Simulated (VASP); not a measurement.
# Li3Mg in VASP: single point with PBE

Aim: the single point of Li3Mg with PBE.

All numbers are computed with VASP 6.6.1; they aren't measurements. Logs are shortened: lines on timing, memory, paths and dates and some standing lists are left out, and cuts for length are marked.

## 1. The cell of the first run

The cell holds a slab with vacuum, 12 atoms: a = 3.138 Å, b = 5.167 Å, c = 27.571 Å, α = 90.00°, β = 90.00°, γ = 90.00°.

## 2. Single point, PBE ((0 1 0) slab cut from the bulk)

Contents of INCAR:

```
SYSTEM = Li3Mg
PREC     = Accurate       ! precision mode
ENCUT    = 520            ! plane-wave cutoff, eV
EDIFF    = 1E-6           ! SCF threshold, eV
ISMEAR   = 0              ! smearing method
SIGMA    = 0.1            ! smearing width, eV
LREAL    = .False.        ! projectors in reciprocal space
LASPH    = .True.         ! aspherical terms in the spheres
NELM     = 100            ! most SCF steps
ALGO     = Fast           ! electronic algorithm
ISIF     = 2              ! what is computed and relaxed
LWAVE    = .False.        ! write WAVECAR
LCHARG   = .True.         ! write CHGCAR
LDIPOL   = .True.       
IDIPOL   = 3            
DIPOL    = 0.5 0.5 0.500
GGA      = PE             ! functional
LELF     = .True.         ! ELF
LVHAR    = .True.       
LVACPOTAV= .True.       
NBANDS   = 28             ! bands
```

Contents of KPOINTS:

```
regular mesh
0
Gamma
  11 7 1
  0 0 0
```

Contents of POSCAR:

```
Li3Mg
1.0
    3.1378806817      0.0000000000      0.0000000000
    0.0000000000      5.1672575708      0.0000000000
    0.0000000000      0.0000000000     27.5708148608
Li Mg
9 3
Direct
    0.5000000000      0.8517565024      0.2720267804
    0.0000000000      0.9801313763      0.3632160682
    0.5000000000      0.4805893540      0.3632160682
    0.5000000000      0.8517565024      0.4544053561
    0.0000000000      0.9801313763      0.5455946439
    0.5000000000      0.4805893540      0.5455946439
    0.5000000000      0.8517565024      0.6367839318
    0.0000000000      0.9801313763      0.7279732196
    0.5000000000      0.4805893540      0.7279732196
    0.0000000000      0.3541897673      0.2720267804
    0.0000000000      0.3541897673      0.4544053561
    0.0000000000      0.3541897673      0.6367839318
```

Potentials or basis: VASP PAW PBE potentials, release 64 (Li_sv, Mg).

Command:

```
$ cat potpaw_PBE.64/Li_sv/POTCAR potpaw_PBE.64/Mg/POTCAR > POTCAR
$ mpirun -np 1 vasp_std > vasp.out
```

OUTCAR:

```text
SYSTEM = Li3Mg
   PREC = Accurate
   ENCUT = 520
   EDIFF = 1E-6
   ISMEAR = 0
   LREAL = .False.
   LASPH = .True.
   NELM = 100
   ISIF = 2
   GGA = PE

 ion  position               nearest neighbor table
   1  0.500  0.852  0.272-  10 3.01  10 3.01  10 3.03  10 3.03
   2  0.000  0.980  0.363-
   3  0.500  0.481  0.363-  10 3.03  10 3.03  11 3.03  11 3.03
   4  0.500  0.852  0.454-  11 3.01  11 3.01  11 3.03  11 3.03
   5  0.000  0.980  0.546-
   6  0.500  0.481  0.546-  11 3.03  11 3.03  12 3.03  12 3.03
   7  0.500  0.852  0.637-  12 3.01  12 3.01  12 3.03  12 3.03
   8  0.000  0.980  0.728-
   9  0.500  0.481  0.728-  12 3.03  12 3.03
  10  0.000  0.354  0.272-   1 3.01   1 3.01   1 3.03   1 3.03   3 3.03   3 3.03
  11  0.000  0.354  0.454-   4 3.01   4 3.01   4 3.03   4 3.03   6 3.03   6 3.03   3 3.03   3 3.03

  12  0.000  0.354  0.637-   7 3.01   7 3.01   7 3.03   7 3.03   9 3.03   9 3.03   6 3.03   6 3.03

  LATTYP: Found a simple orthorhombic cell.
 ALAT       =     3.1378806817
 B/A-ratio  =     1.6467348809
 C/A-ratio  =     8.7864446286

  Lattice vectors:

 A1 = (   3.1378806817,   0.0000000000,   0.0000000000)
 A2 = (   0.0000000000,   5.1672575708,   0.0000000000)
 A3 = (   0.0000000000,   0.0000000000,  27.5708148608)

Analysis of symmetry for initial positions (statically):
=====================================================================
 Subroutine PRICEL returns:
 Original cell was already a primitive cell.

 Routine SETGRP: Setting up the symmetry group for a
 simple orthorhombic supercell.

 Subroutine GETGRP returns: Found  2 space group operations
 (whereof  2 operations were pure point group operations)
 out of a pool of  8 trial point group operations.

The static configuration has the point symmetry C_1h.

Analysis of symmetry for dynamics (positions and initial velocities):
=====================================================================
 Subroutine PRICEL returns:
 Original cell was already a primitive cell.

 Routine SETGRP: Setting up the symmetry group for a
 simple orthorhombic supercell.

 Subroutine GETGRP returns: Found  2 space group operations
 (whereof  2 operations were pure point group operations)
 out of a pool of  8 trial point group operations.

The dynamic configuration has the point symmetry C_1h.

 Subroutine INISYM returns: Found  2 space group operations
 (whereof  2 operations are pure point group operations),
 and found     1 'primitive' translations

[... 134 lines left out ...]
  volume/ion in A,a.u.               =      37.25       251.40
  Fermi-wavevector in a.u.,A,eV,Ry     =   0.686748  1.297766  6.416819  0.471623
  Thomas-Fermi vector in A             =   1.767065
   LORBIT       =      0    0 simple, 1 ext, 2 COOP (PROOUT), +10 PAW based schemes
   GGA     = PE    functional components
   LHFCALC =     F    Hartree Fock is set to
   AEXX    =    0.0000 exact exchange contribution
   IVDW    =     0    specifies the selected vdW correction
   LEPSILON=     F    determine dielectric tensor
   LRPA    =     F    only Hartree local field effects (RPA)
 non-spin polarized calculation
 RMM-DIIS sequential band-by-band and
 Gauss-broadening in eV      SIGMA  =   0.10
  energy-cutoff  :      520.00
  volume of cell :      447.04
 maximum number of plane-waves:     12102
 NGX is ok and might be reduce to    24
   NGX = 11   NGY = 19   NGZ =103

 dipolmoment           0.000000      0.000000      0.015407 electrons x Angstroem

 number of electron      32.9999963 magnetization

 dipolmoment           0.000000      0.000000     -0.023340 electrons x Angstroem

 Free energy of the ion-electron system (eV)
  ---------------------------------------------------
  ext. energy  EPLUGINS =         0.00000000
  ---------------------------------------------------
  free energy    TOTEN  =       -20.83901760 eV

  energy without entropy =      -20.80818060  energy(sigma->0) =      -20.82359910

 E-fermi :  -0.8840     XC(G=0):  -4.7361

 val. band max:       -0.8886710974   @ k =   0.0909   0.0000   0.0000
 cond. band min:      -0.8705682571   @ k =   0.0909   0.4286   0.0000
 fundamental gap:      0.0181028403
 Fermi energy:        -0.8839574539

 k-point     1 :       0.0000    0.0000    0.0000
  band No.  band energies     occupation
      1     -47.7989      2.00000
      2     -47.7157      2.00000
      3     -47.5336      2.00000
      4     -47.4177      2.00000
      5     -47.3878      2.00000
      6     -47.2663      2.00000
[... 733 lines left out ...]
     27       2.4148      0.00000
     28       2.6970      0.00000

------------------------ aborting loop because EDIFF is reached ----------------------------------------

  FORCE on cell =-STRESS in cart. coord.  units (eV):
  Direction    XX          YY          ZZ          XY          YZ          ZX
  --------------------------------------------------------------------------------------
  -------------------------------------------------------------------------------------
  Total        0.0917247      0.4166510     -0.9766424      0.0000000      0.0117824      0.0000000
  in kB        0.3287386      1.4932650     -3.5002576      0.0000000      0.0422277      0.0000000
  external PRESSURE =      -0.5594180 kB  Pullay stress =       0.0000000 kB

 VOLUME and BASIS-vectors are now :
 -----------------------------------------------------------------------------
  energy-cutoff  :      520.00
  volume of cell :      447.04
      direct lattice vectors                 reciprocal lattice vectors
     3.137880682  0.000000000  0.000000000     0.318686432  0.000000000  0.000000000
     0.000000000  5.167257571  0.000000000     0.000000000  0.193526254  0.000000000
     0.000000000  0.000000000 27.570814861     0.000000000  0.000000000  0.036270237

 POSITION                                       TOTAL-FORCE (eV/Angst)
 -----------------------------------------------------------------------------------
      1.56894      4.40125      7.50000         0.000000      0.009028     -0.003275
      0.00000      5.06459     10.01416         0.000000     -0.029012     -0.008517
      1.56894      2.48333     10.01416         0.000000      0.040083     -0.019187
      1.56894      4.40125     12.52833         0.000000     -0.000506      0.002174
      0.00000      5.06459     15.04249         0.000000      0.002776      0.013123
      1.56894      2.48333     15.04249         0.000000     -0.006607      0.027269
      1.56894      4.40125     17.55665         0.000000     -0.006445      0.062776
      0.00000      5.06459     20.07081         0.000000     -0.008867     -0.106441
      1.56894      2.48333     20.07081         0.000000      0.012469     -0.055198
      0.00000      1.83019      7.50000         0.000000     -0.016449      0.072149
      0.00000      1.83019     12.52833         0.000000      0.000336     -0.028344
      0.00000      1.83019     17.55665         0.000000      0.003193      0.043472
 -----------------------------------------------------------------------------------
    total drift:                                0.000000     -0.000033     -0.000123

  FREE ENERGIE OF THE ION-ELECTRON SYSTEM (eV)
  ---------------------------------------------------
  free  energy   TOTEN  =       -20.8390176007 eV

  energy  without entropy=      -20.8081805972  energy(sigma->0) =      -20.82359910

 vacuum level on the upper side and lower side of the slab         2.600         2.860
```

It took 15 min on 1 thread of Intel Xeon Platinum 8488C (Sapphire Rapids), shared host; peak memory 0.6 GiB.

Results:

- Free energy: -20.8390 eV
- Largest force: 0.107 eV/Å
- Band gap on the k mesh: none (metal or under the smearing width)
- Work function of the upper face: 3.48 eV
- Work function of the lower face: 3.74 eV

Forces in eV/Å, atoms in the order of the input:
```
Li   0.000  0.009 -0.003
Li   0.000 -0.029 -0.009
Li   0.000  0.040 -0.019
Li   0.000 -0.001  0.002
Li   0.000  0.003  0.013
Li   0.000 -0.007  0.027
Li   0.000 -0.006  0.063
Li   0.000 -0.009 -0.106
Li   0.000  0.012 -0.055
Mg   0.000 -0.016  0.072
Mg   0.000  0.000 -0.028
Mg   0.000  0.003  0.043
```

Levels at points of the mesh, in eV from the Fermi level:
```csv
k point,band 13,band 14,band 15,band 16,band 17,band 18,band 19,band 20,band 21,band 22
"(0.00, 0.00, 0.00)",-2.52,-1.74,-0.71,-0.40,-0.21,-0.12,0.27,0.87,0.95,1.00
```

Caveat: the cutoff is under 1.25 times the usual one of these potentials, so pressure, stress and relaxed cells hold a basis-set (Pulay) error.
